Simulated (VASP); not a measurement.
## TlCl (Fm-3m): band edges, masses and strain

Aim: the gap of TlCl, the masses at its band edges and their response to strain. The start is a computed cell from the Materials Project.

Main program and level: VASP 6.6.1; LDA; plane waves and PAW (Tl_d, Cl), in the first sound run; inputs show where later runs differ.

Most raw output is cut from this account.

### 1. Set-up

Symmetry: Fm-3m, No. 225, cubic system. Conventional cell: a = 6.439 Å, b = 6.439 Å, c = 6.439 Å, α = 90.00°, β = 90.00°, γ = 90.00°. Nearest to Tl lie 6 Cl at 3.22 Å. Nearest to Cl lie 6 Tl at 3.22 Å. Farther neighbours and most contacts between anions are not listed.

As a file:

```cif
data_structure
_symmetry_space_group_name_H-M 'P 1'
_symmetry_Int_Tables_number 1
_cell_length_a 4.5531
_cell_length_b 4.5531
_cell_length_c 4.5531
_cell_angle_alpha 60.000
_cell_angle_beta 60.000
_cell_angle_gamma 60.000
_cell_volume 66.74
loop_
_atom_site_label
_atom_site_type_symbol
_atom_site_fract_x
_atom_site_fract_y
_atom_site_fract_z
_atom_site_occupancy
Tl1 Tl 0.00000 0.00000 0.00000 1
Cl2 Cl 0.50000 0.50000 0.50000 1
```

### 2. Relaxation of the atoms

The cell is kept as given; the atoms are relaxed first, so that no residual force shifts the band edges.

Contents of INCAR:

```
SYSTEM = TlCl
PREC = Accurate
ENCUT = 400
EDIFF = 1E-06
NELM = 100
ISMEAR = 0
SIGMA = 0.02
LREAL = .FALSE.
ALGO = Normal
GGA = CA
NBANDS = 16
LORBIT = 11
LWAVE = .FALSE.
LCHARG = .FALSE.
KPAR = 4
IBRION = 2
NSW = 40
ISIF = 2
EDIFFG = -0.005
```

Contents of POSCAR:

```
TlCl
1.0
    0.0000000000      3.2195510000      3.2195510000
    3.2195510000      0.0000000000      3.2195510000
    3.2195510000      3.2195510000      0.0000000000
Tl Cl
1 1
Direct
    0.0000000000      0.0000000000      0.0000000000
    0.5000000000      0.5000000000      0.5000000000
```

Contents of KPOINTS:

```
Automatic mesh
0
Gamma
8 8 8
0 0 0
```

PAW data sets: Tl_d and Cl (LDA family, release 64).

Launch:

```sh
> mpirun -np 4 vasp_std
```

It took 5.8 s on 4 MPI ranks of Intel Xeon 6975P-C (Granite Rapids), shared host; peak memory 0.59 GiB.

The gap is read on the k-mesh alone, so it is an upper bound where the band edges lie off the mesh. The run keeps the 48 symmetry operations of its start, so it cannot find a distortion of lower symmetry.

The forces vanish from the start, and no atom moves.

This step gave:

* SCF cycles: 12
* electrons: 20
* bands: 16
* irreducible k-points: 29
* symmetry operations: 48
* free energy (TOTEN): -6.894 eV
* Fermi energy: 1.444 eV
* pressure: -2.573 GPa
* metallic: no
* valence top at k: 0.5, 0, 0
* conduction bottom at k: 0.5, 0, 0
* least direct gap at k: 0.5, 0, 0
* gap on the k-mesh: 2.143 eV
* least direct gap on the k-mesh: 2.143 eV

### 3. Bands on a dense mesh

A dense even mesh and a path are solved together, since either alone can miss a band edge.

Edit INCAR of step 2 so:

```diff
@@ -10,3 +10,3 @@
 GGA = CA
-NBANDS = 16
+NBANDS = 22
 LORBIT = 11
@@ -15,5 +15,2 @@
 KPAR = 4
-IBRION = 2
-NSW = 40
 ISIF = 2
-EDIFFG = -0.005
```

POSCAR is that of step 2.

Contents of KPOINTS:

```
Automatic mesh
0
Gamma
10 10 10
0 0 0
```

Contents of KPOINTS_OPT:

```
Line mode
24
Line-mode
Reciprocal
  0.00000000   0.00000000   0.00000000 GAMMA
  0.50000000   0.00000000   0.50000000 X

  0.50000000   0.00000000   0.50000000 X
  0.50000000   0.25000000   0.75000000 W

  0.50000000   0.25000000   0.75000000 W
  0.37500000   0.37500000   0.75000000 K

  0.37500000   0.37500000   0.75000000 K
  0.00000000   0.00000000   0.00000000 GAMMA

  0.00000000   0.00000000   0.00000000 GAMMA
  0.50000000   0.50000000   0.50000000 L

  0.50000000   0.50000000   0.50000000 L
  0.62500000   0.25000000   0.62500000 U

  0.62500000   0.25000000   0.62500000 U
  0.50000000   0.25000000   0.75000000 W

  0.50000000   0.25000000   0.75000000 W
  0.50000000   0.50000000   0.50000000 L

  0.50000000   0.50000000   0.50000000 L
  0.37500000   0.37500000   0.75000000 K

  0.62500000   0.25000000   0.62500000 U
  0.50000000   0.00000000   0.50000000 X
```

Launch:

```sh
> mpirun -np 4 vasp_std
```

Elapsed: 36 s, on 4 MPI ranks; peak memory 0.79 GiB.

This step gave:

```yaml
bands: 22
irreducible_k_points: 47
fermi_energy: 1.483 eV
pressure: -2.571 GPa
least_gap_on_mesh_and_path: 2.143 eV
least_direct_gap_on_mesh_and_path: 2.143 eV
```

Electronic bands along the path, in eV, zero at the valence-band top; v1 is the highest filled band, c1 the lowest empty one:

```tsv
point	v4	v3	v2	v1	c1	c2	c3	c4
Γ	-4.14	-1.83	-1.83	-1.83	6.74	6.74	6.74	8.72
0.52 of the way	-4.50	-2.08	-2.08	-1.13	3.78	6.01	6.01	6.90
X	-3.63	-3.12	-2.31	-2.31	4.80	6.05	6.05	6.21
0.48 of the way	-3.99	-3.01	-2.42	-1.63	4.79	5.15	5.24	7.54
W	-4.24	-2.72	-2.72	-0.93	4.19	4.84	4.84	9.58
0.52 of the way	-4.28	-2.85	-2.37	-1.12	4.17	4.78	5.13	8.48
K	-4.32	-2.89	-2.07	-1.37	4.16	4.77	5.40	7.96
0.48 of the way	-4.76	-2.17	-1.64	-0.61	3.34	4.98	5.24	9.45
Γ	-4.14	-1.83	-1.83	-1.83	6.74	6.74	6.74	8.72
0.48 of the way	-4.68	-1.76	-1.76	-1.02	4.06	5.48	5.48	8.36
L	-5.11	-1.66	-1.66	0.00	2.14	4.58	4.58	9.07
0.48 of the way	-4.89	-2.16	-1.80	-0.53	2.84	4.73	4.84	9.26
U	-4.32	-2.89	-2.07	-1.37	4.16	4.77	5.40	7.96
0.52 of the way	-4.28	-2.84	-2.41	-1.09	4.18	4.79	5.09	8.56
W	-4.24	-2.72	-2.72	-0.93	4.19	4.84	4.84	9.58
0.52 of the way	-4.81	-2.22	-1.94	-0.60	3.01	4.77	4.88	9.53
L	-5.11	-1.66	-1.66	0.00	2.14	4.58	4.58	9.07
0.48 of the way	-4.89	-2.16	-1.80	-0.53	2.84	4.73	4.84	9.26
K	-4.32	-2.89	-2.07	-1.37	4.16	4.77	5.40	7.96
jump to U	-4.32	-2.89	-2.07	-1.37	4.16	4.77	5.40	7.96
0.48 of the way	-3.91	-3.05	-2.24	-1.96	4.79	5.13	5.83	7.02
X	-3.63	-3.12	-2.31	-2.31	4.80	6.05	6.05	6.21
```

Of the projections kept (Tl, Cl), the largest for each band there; the rest of the weight can lie on other orbitals:

```tsv
point	v4	v3	v2	v1	c1	c2	c3	c4
Γ	Tl 0.88	Cl 0.98	Cl 0.98	Cl 0.98	Tl 0.91	Tl 0.91	Tl 0.91	Tl 1.00
X	Tl 0.99	Cl 0.89	Cl 0.94	Cl 0.94	Cl 0.60	Tl 0.69	Tl 0.69	Tl 1.00
W	Tl 0.82	Cl 0.91	Cl 0.91	Cl 0.74	Tl 0.92	Cl 0.52	Cl 0.52	Tl 0.92
K	Tl 0.79	Cl 0.90	Cl 0.95	Cl 0.66	Tl 0.64	Cl 0.56	Tl 0.78	Tl 0.92
Γ	Tl 0.88	Cl 0.98	Cl 0.98	Cl 0.98	Tl 0.91	Tl 0.91	Tl 0.91	Tl 1.00
L	Tl 0.73	Cl 0.96	Cl 0.96	Cl 0.63	Tl 0.81	Tl 1.00	Tl 1.00	Tl 0.54
```

At this level the gap is 2.14 eV. At -2.6 GPa the cell is away from the equilibrium volume of this level: left free, it would shrink.

### 4. Effective masses

Masses follow from the curvature at each edge; two step lengths test the parabola and the numerical noise.

Contents of INCAR:

```
SYSTEM = TlCl
PREC = Accurate
ENCUT = 400
EDIFF = 1E-08
NELM = 100
ISMEAR = 0
SIGMA = 0.02
LREAL = .FALSE.
ALGO = Normal
GGA = CA
NBANDS = 16
LORBIT = 11
LWAVE = .FALSE.
LCHARG = .FALSE.
KPAR = 4
```

POSCAR is that of step 3.

Contents of KPOINTS:

```
Automatic mesh
0
Gamma
8 8 8
0 0 0
```

Contents of KPOINTS_OPT:

```
points round the band edges
26
Reciprocal
  0.5000000000   0.0000000000   0.0000000000 1
  0.5000000000   0.0000000000   0.0000000000 1
  0.5000000000  -0.0040992596  -0.0040992596 1
  0.5000000000   0.0040992596   0.0040992596 1
  0.4959007404   0.0000000000  -0.0040992596 1
  0.5040992596   0.0000000000   0.0040992596 1
  0.4959007404  -0.0040992596   0.0000000000 1
  0.5040992596   0.0040992596   0.0000000000 1
  0.5000000000  -0.0153722237  -0.0153722237 1
  0.5000000000   0.0153722237   0.0153722237 1
  0.4846277763   0.0000000000  -0.0153722237 1
  0.5153722237   0.0000000000   0.0153722237 1
  0.4846277763  -0.0153722237   0.0000000000 1
  0.5153722237   0.0153722237   0.0000000000 1
  0.5000000000  -0.0040992596  -0.0040992596 1
  0.5000000000   0.0040992596   0.0040992596 1
  0.4959007404   0.0000000000  -0.0040992596 1
  0.5040992596   0.0000000000   0.0040992596 1
  0.4959007404  -0.0040992596   0.0000000000 1
  0.5040992596   0.0040992596   0.0000000000 1
  0.5000000000  -0.0153722237  -0.0153722237 1
  0.5000000000   0.0153722237   0.0153722237 1
  0.4846277763   0.0000000000  -0.0153722237 1
  0.5153722237   0.0000000000   0.0153722237 1
  0.4846277763  -0.0153722237   0.0000000000 1
  0.5153722237   0.0153722237   0.0000000000 1
```

Launch:

```sh
> mpirun -np 4 vasp_std
```

It took 10 s on 4 MPI ranks; peak memory 0.65 GiB; 38 s of CPU time.

Numbers from this step:

```yaml
scf_cycles: 15
bands: 16
irreducible_k_points: 29
fermi_energy: 1.443 eV
pressure: -2.566 GPa
```

Central differences; holes have negative curvature. Effective masses along the Cartesian axes:

```tsv
edge	band from the gap	direction	step (Å⁻¹)	mass (electron masses)
VBM	-1	x	0.008	-0.441
VBM	-1	y	0.008	-0.441
VBM	-1	z	0.008	-0.441
VBM	-1	x	0.03	-0.4451
VBM	-1	y	0.03	-0.4451
VBM	-1	z	0.03	-0.4451
CBM	1	x	0.008	0.3311
CBM	1	y	0.008	0.3311
CBM	1	z	0.008	0.3311
CBM	1	x	0.03	0.3335
CBM	1	y	0.03	0.3335
CBM	1	z	0.03	0.3335
```

The run ends at a pressure of -2.57 GPa.

### 5. Bands with spin-orbit coupling

This step: LDA, spin-orbit coupling; plane waves and PAW (Tl_d, Cl) (VASP 6.6.1).

Spin-orbit coupling can split and shift the band edges, more so for heavy elements, so the bands are solved again with spinors.

Contents of INCAR:

```
SYSTEM = TlCl
PREC = Accurate
ENCUT = 400
EDIFF = 1E-06
NELM = 100
ISMEAR = 0
SIGMA = 0.02
LREAL = .FALSE.
ALGO = Normal
GGA = CA
LNONCOLLINEAR = .TRUE.
MAGMOM = 0 0 0 0 0 0
NBANDS = 32
GGA_COMPAT = .FALSE.
LASPH = .TRUE.
LSORBIT = .TRUE.
LORBIT = 11
LWAVE = .FALSE.
LCHARG = .FALSE.
KPAR = 4
ISIF = 2
```

POSCAR is that of step 4.

KPOINTS is that of step 4.

Contents of KPOINTS_OPT:

```
Line mode
16
Line-mode
Reciprocal
  0.00000000   0.00000000   0.00000000 GAMMA
  0.50000000   0.00000000   0.50000000 X

  0.50000000   0.00000000   0.50000000 X
  0.50000000   0.25000000   0.75000000 W

  0.50000000   0.25000000   0.75000000 W
  0.37500000   0.37500000   0.75000000 K

  0.37500000   0.37500000   0.75000000 K
  0.00000000   0.00000000   0.00000000 GAMMA

  0.00000000   0.00000000   0.00000000 GAMMA
  0.50000000   0.50000000   0.50000000 L

  0.50000000   0.50000000   0.50000000 L
  0.62500000   0.25000000   0.62500000 U

  0.62500000   0.25000000   0.62500000 U
  0.50000000   0.25000000   0.75000000 W

  0.50000000   0.25000000   0.75000000 W
  0.50000000   0.50000000   0.50000000 L

  0.50000000   0.50000000   0.50000000 L
  0.37500000   0.37500000   0.75000000 K

  0.62500000   0.25000000   0.62500000 U
  0.50000000   0.00000000   0.50000000 X
```

Launch:

```sh
> mpirun -np 4 vasp_ncl
```

Wall time 95 s (4 MPI ranks); peak memory 1.2 GiB; 6.2 min of CPU time.

VASP adds spin-orbit coupling inside the spheres on scalar-relativistic partial waves, which describe the 6p1/2 states imperfectly, so such gaps can be off by a tenth of an eV or more.

This step gave:

```yaml
scf_cycles: 13
bands: 32
free_energy_toten: -7.081 eV
fermi_energy: 1.437 eV
pressure: -2.701 GPa
least_gap_on_mesh_and_path: 1.988 eV
least_direct_gap_on_mesh_and_path: 1.988 eV
```

The spin moment in the PAW sphere vanishes on all atoms.

On-site spin-orbit energy by atom:

```tsv
atom	on-site spin-orbit energy (eV)
Tl1	-0.375
Cl2	-0.005
```

Electronic bands along the path, in eV, zero at the valence-band top; v1 is the highest filled band, c1 the lowest empty one:

```tsv
point	v4	v3	v2	v1	c1	c2	c3	c4
Γ	-1.79	-1.79	-1.79	-1.79	5.37	5.37	7.35	7.35
0.53 of the way	-2.03	-2.03	-1.16	-1.16	3.56	3.56	5.60	5.60
X	-2.40	-2.40	-2.25	-2.25	4.52	4.52	5.72	5.72
0.47 of the way	-2.43	-2.43	-1.66	-1.66	4.31	4.31	5.20	5.20
W	-2.71	-2.71	-0.93	-0.93	3.79	3.79	4.89	4.89
0.53 of the way	-2.38	-2.38	-1.13	-1.13	3.82	3.82	4.82	4.82
K	-2.08	-2.08	-1.37	-1.37	3.84	3.84	4.79	4.79
0.47 of the way	-1.65	-1.65	-0.59	-0.59	3.06	3.06	4.77	4.77
Γ	-1.79	-1.79	-1.79	-1.79	5.37	5.37	7.35	7.35
0.47 of the way	-1.72	-1.72	-1.05	-1.05	3.79	3.79	5.23	5.23
L	-1.64	-1.64	0.00	0.00	1.99	1.99	4.16	4.16
0.47 of the way	-1.80	-1.80	-0.51	-0.51	2.65	2.65	4.43	4.43
U	-2.08	-2.08	-1.37	-1.37	3.84	3.84	4.79	4.79
0.53 of the way	-2.43	-2.43	-1.09	-1.09	3.81	3.81	4.83	4.83
W	-2.71	-2.71	-0.93	-0.93	3.79	3.79	4.89	4.89
0.53 of the way	-1.94	-1.94	-0.59	-0.59	2.80	2.80	4.49	4.49
L	-1.64	-1.64	0.00	0.00	1.99	1.99	4.16	4.16
0.47 of the way	-1.80	-1.80	-0.51	-0.51	2.65	2.65	4.43	4.43
K	-2.08	-2.08	-1.37	-1.37	3.84	3.84	4.79	4.79
jump to U	-2.08	-2.08	-1.37	-1.37	3.84	3.84	4.79	4.79
0.47 of the way	-2.26	-2.26	-1.94	-1.94	4.38	4.38	5.20	5.20
X	-2.40	-2.40	-2.25	-2.25	4.52	4.52	5.72	5.72
```

Of the projections kept (Tl, Cl), the largest for each band there; the rest of the weight can lie on other orbitals:

```tsv
point	v4	v3	v2	v1	c1	c2	c3	c4
Γ	Cl 0.98	Cl 0.98	Cl 0.98	Cl 0.98	Tl 0.90	Tl 0.90	Tl 0.92	Tl 0.92
X	Cl 0.94	Cl 0.94	Cl 0.95	Cl 0.95	Cl 0.53	Cl 0.53	Tl 0.63	Tl 0.63
W	Cl 0.92	Cl 0.92	Cl 0.74	Cl 0.74	Tl 0.76	Tl 0.76	Tl 0.59	Tl 0.59
K	Cl 0.94	Cl 0.94	Cl 0.66	Cl 0.66	Tl 0.63	Tl 0.63	Cl 0.52	Cl 0.52
Γ	Cl 0.98	Cl 0.98	Cl 0.98	Cl 0.98	Tl 0.90	Tl 0.90	Tl 0.92	Tl 0.92
L	Cl 0.97	Cl 0.97	Cl 0.63	Cl 0.63	Tl 0.84	Tl 0.84	Tl 0.99	Tl 0.99
```

### 6. Effective masses with spin-orbit coupling

The masses are taken again with the coupling, at the edges of the step before.

Edit INCAR of step 5 so:

```diff
@@ -3,3 +3,3 @@
 ENCUT = 400
-EDIFF = 1E-06
+EDIFF = 1E-08
 NELM = 100
@@ -20,2 +20 @@
 KPAR = 4
-ISIF = 2
```

POSCAR is that of step 5.

KPOINTS is that of step 5.

Contents of KPOINTS_OPT:

```
points round the band edges
26
Reciprocal
  0.5000000000   0.0000000000   0.0000000000 1
  0.5000000000   0.0000000000   0.0000000000 1
  0.5000000000  -0.0040992596  -0.0040992596 1
  0.5000000000   0.0040992596   0.0040992596 1
  0.4959007404   0.0000000000  -0.0040992596 1
  0.5040992596   0.0000000000   0.0040992596 1
  0.4959007404  -0.0040992596   0.0000000000 1
  0.5040992596   0.0040992596   0.0000000000 1
  0.5000000000  -0.0153722237  -0.0153722237 1
  0.5000000000   0.0153722237   0.0153722237 1
  0.4846277763   0.0000000000  -0.0153722237 1
  0.5153722237   0.0000000000   0.0153722237 1
  0.4846277763  -0.0153722237   0.0000000000 1
  0.5153722237   0.0153722237   0.0000000000 1
  0.5000000000  -0.0040992596  -0.0040992596 1
  0.5000000000   0.0040992596   0.0040992596 1
  0.4959007404   0.0000000000  -0.0040992596 1
  0.5040992596   0.0000000000   0.0040992596 1
  0.4959007404  -0.0040992596   0.0000000000 1
  0.5040992596   0.0040992596   0.0000000000 1
  0.5000000000  -0.0153722237  -0.0153722237 1
  0.5000000000   0.0153722237   0.0153722237 1
  0.4846277763   0.0000000000  -0.0153722237 1
  0.5153722237   0.0000000000   0.0153722237 1
  0.4846277763  -0.0153722237   0.0000000000 1
  0.5153722237   0.0153722237   0.0000000000 1
```

Launch:

```sh
> mpirun -np 4 vasp_ncl
```

It took 48 s on 4 MPI ranks; peak memory 1.2 GiB; 3.1 min of CPU time.

Numbers from this step:

- SCF cycles: 16
- Fermi energy: 1.431 eV
- pressure: -2.699 GPa

The spin moment in the PAW sphere vanishes on all atoms.

On-site spin-orbit energy by atom:

```tsv
atom	on-site spin-orbit energy (eV)
Tl1	-0.375
Cl2	-0.005
```

Central differences; holes have negative curvature. Effective masses along the Cartesian axes:

```tsv
edge	band from the gap	direction	step (Å⁻¹)	mass (electron masses)
VBM	-1	x	0.008	-0.4321
VBM	-2	x	0.008	-0.4321
VBM	-1	y	0.008	-0.4321
VBM	-2	y	0.008	-0.4321
VBM	-1	z	0.008	-0.4321
VBM	-2	z	0.008	-0.4321
VBM	-1	x	0.03	-0.4364
VBM	-2	x	0.03	-0.4364
VBM	-1	y	0.03	-0.4364
VBM	-2	y	0.03	-0.4364
VBM	-1	z	0.03	-0.4364
VBM	-2	z	0.03	-0.4364
CBM	1	x	0.008	0.3343
CBM	2	x	0.008	0.3343
CBM	1	y	0.008	0.3343
CBM	2	y	0.008	0.3343
CBM	1	z	0.008	0.3343
CBM	2	z	0.008	0.3343
CBM	1	x	0.03	0.337
CBM	2	x	0.03	0.337
CBM	1	y	0.03	0.337
CBM	2	y	0.03	0.337
CBM	1	z	0.03	0.337
CBM	2	z	0.03	0.337
```

### 7. Dielectric tensor, Born charges and zone-centre modes

This step: LDA; plane waves and PAW (Tl_d, Cl) (VASP 6.6.1).

Perturbation theory gives the screening, the Born charges and the zone-centre modes; it wants a tight threshold.

Contents of INCAR:

```
SYSTEM = TlCl
PREC = Accurate
ENCUT = 400
EDIFF = 1E-08
NELM = 100
ISMEAR = 0
SIGMA = 0.02
LREAL = .FALSE.
ALGO = Normal
GGA = CA
NBANDS = 16
LORBIT = 11
LWAVE = .FALSE.
LCHARG = .FALSE.
KPAR = 4
IBRION = 8
LEPSILON = .TRUE.
```

POSCAR is that of step 6.

Contents of KPOINTS:

```
Automatic mesh
0
Gamma
10 10 10
0 0 0
```

Launch:

```sh
> mpirun -np 4 vasp_std
```

Elapsed: 2.3 min, on 4 MPI ranks; peak memory 1.3 GiB; 8.9 min of CPU time.

Energies printed during the response cycles are not total energies of the cell. The dielectric response converges more slowly with the mesh than energies do, so tensor and charges may still move on a finer one.

Numbers from this step:

* bands: 16
* irreducible k-points: 47
* pressure of the cell: -2.566 GPa
* largest force of the cell: 0 eV/Å
* Fermi energy: 1.510 eV
* gap on the k-mesh: 2.144 eV
* least direct gap on the k-mesh: 2.144 eV

Electronic dielectric tensor with local fields:

```
4.50 0.00 0.00
0.00 4.50 0.00
0.00 0.00 4.50
```

Ionic part of the static dielectric tensor:

```
34.14  0.00  0.00
 0.00 34.14  0.00
 0.00  0.00 34.14
```

Born effective charge (e), principal values of the symmetric part by kind of site:

```tsv
atom	atoms with these values	low	middle	high	mean
Tl1	1	1.84	1.84	1.84	1.84
Cl2	1	-1.84	-1.84	-1.84	-1.84
```

In full for Cl2:

```
-1.84  0.00  0.00
 0.00 -1.84  0.00
 0.00  0.00 -1.84
```

Infrared lines, with heights relative to the strongest:

```tsv
position (cm⁻¹)	lines merged	squared mode dipole, relative
48	3	100
```

Transverse limit, no LO-TO splitting. The modes at Γ (shares of kinetic energy by element, %):

```tsv
mode	frequency (cm⁻¹)	symmetry	IR	Tl %	Cl %
1	-1.4	acoustic	9.7e-5	83	17
2	-1.4	acoustic	9.7e-5	83	17
3	-1.4	acoustic	9.7e-5	83	17
4	47.8	T1u	0.11	17	83
5	47.8	T1u	0.11	17	83
6	47.8	T1u	0.11	17	83
```

Displacements in mode 4 (47.8 cm⁻¹), the largest set to 1:
```
Tl1  0.00  0.00 -0.19
Cl2  0.00  0.00  1.00
```

### 8. Bands on the mesh of the strain series

The unstrained gap is taken on the mesh of the strained cells, so that mesh errors cancel.

Contents of INCAR:

```
SYSTEM = TlCl
PREC = Accurate
ENCUT = 400
EDIFF = 1E-06
NELM = 100
ISMEAR = 0
SIGMA = 0.02
LREAL = .FALSE.
ALGO = Normal
GGA = CA
NBANDS = 22
LORBIT = 11
LWAVE = .FALSE.
LCHARG = .FALSE.
KPAR = 4
ISIF = 2
```

POSCAR is that of step 7.

Contents of KPOINTS:

```
Automatic mesh
0
Gamma
8 8 8
0 0 0
```

Contents of KPOINTS_OPT:

```
Line mode
16
Line-mode
Reciprocal
  0.00000000   0.00000000   0.00000000 GAMMA
  0.50000000   0.00000000   0.50000000 X

  0.50000000   0.00000000   0.50000000 X
  0.50000000   0.25000000   0.75000000 W

  0.50000000   0.25000000   0.75000000 W
  0.37500000   0.37500000   0.75000000 K

  0.37500000   0.37500000   0.75000000 K
  0.00000000   0.00000000   0.00000000 GAMMA

  0.00000000   0.00000000   0.00000000 GAMMA
  0.50000000   0.50000000   0.50000000 L

  0.50000000   0.50000000   0.50000000 L
  0.62500000   0.25000000   0.62500000 U

  0.62500000   0.25000000   0.62500000 U
  0.50000000   0.25000000   0.75000000 W

  0.50000000   0.25000000   0.75000000 W
  0.50000000   0.50000000   0.50000000 L

  0.50000000   0.50000000   0.50000000 L
  0.37500000   0.37500000   0.75000000 K

  0.62500000   0.25000000   0.62500000 U
  0.50000000   0.00000000   0.50000000 X
```

Launch:

```sh
> mpirun -np 4 vasp_std
```

The job ended after 22 s (4 MPI ranks; peak memory 0.7 GiB; 80 s of CPU time).

This step gave:

| Item | Value |
| --- | --- |
| SCF cycles | 12 |
| bands | 22 |
| irreducible k-points | 29 |
| free energy (TOTEN) | -6.894 eV |
| Fermi energy | 1.490 eV |
| pressure | -2.572 GPa |
| least gap on mesh and path | 2.143 eV |
| least direct gap on mesh and path | 2.143 eV |

Electronic bands along the path, in eV, zero at the valence-band top; v1 is the highest filled band, c1 the lowest empty one:

```tsv
point	v4	v3	v2	v1	c1	c2	c3	c4
Γ	-4.14	-1.83	-1.83	-1.83	6.74	6.74	6.74	8.72
0.53 of the way	-4.50	-2.08	-2.08	-1.15	3.78	6.00	6.00	6.87
X	-3.63	-3.12	-2.31	-2.31	4.80	6.05	6.05	6.21
0.47 of the way	-3.98	-3.02	-2.42	-1.66	4.79	5.18	5.26	7.50
W	-4.24	-2.72	-2.72	-0.93	4.19	4.84	4.84	9.58
0.53 of the way	-4.29	-2.85	-2.36	-1.13	4.17	4.78	5.14	8.46
K	-4.32	-2.89	-2.07	-1.37	4.16	4.77	5.40	7.96
0.47 of the way	-4.76	-2.19	-1.64	-0.59	3.29	4.95	5.21	9.50
Γ	-4.14	-1.83	-1.83	-1.83	6.74	6.74	6.74	8.72
0.47 of the way	-4.66	-1.76	-1.76	-1.05	4.13	5.52	5.52	8.36
L	-5.11	-1.66	-1.66	0.00	2.14	4.58	4.58	9.07
0.47 of the way	-4.90	-2.14	-1.79	-0.51	2.81	4.73	4.83	9.27
U	-4.32	-2.89	-2.07	-1.37	4.16	4.77	5.40	7.96
0.53 of the way	-4.28	-2.84	-2.42	-1.08	4.18	4.79	5.08	8.59
W	-4.24	-2.72	-2.72	-0.93	4.19	4.84	4.84	9.58
0.53 of the way	-4.83	-2.20	-1.93	-0.58	2.98	4.76	4.87	9.52
L	-5.11	-1.66	-1.66	0.00	2.14	4.58	4.58	9.07
0.47 of the way	-4.90	-2.14	-1.79	-0.51	2.81	4.73	4.83	9.27
K	-4.32	-2.89	-2.07	-1.37	4.16	4.77	5.40	7.96
jump to U	-4.32	-2.89	-2.07	-1.37	4.16	4.77	5.40	7.96
0.47 of the way	-3.92	-3.05	-2.23	-1.95	4.79	5.11	5.82	7.04
X	-3.63	-3.12	-2.31	-2.31	4.80	6.05	6.05	6.21
```

Of the projections kept (Tl, Cl), the largest for each band there; the rest of the weight can lie on other orbitals:

(Unchanged from step 3.)

The path shows a direct gap of 2.14 eV (valence top at L, conduction bottom at L).

[end of part 1 of 3]

[Lines on the potential files, build, host, timing and source positions are cut from VASP's logs without a mark.]

[Logs are printed without paths, hosts, clocks, repeated set-up lines and the standing remarks that a program may print on its own settings, such as how far it seeks lower states.]

[Hosts, paths, dates, database ids (printed as entryN), source tags and the programs' standing remarks are cut or masked in the printed files.]

[In band tables of VASP the shares of atoms and orbitals are scaled to a sum of 1 inside the atoms' spheres.]

[Gaps and slopes under strain along one axis are those of the sampled path and mesh points; where strain splits equal valleys, another of them can be the edge.]
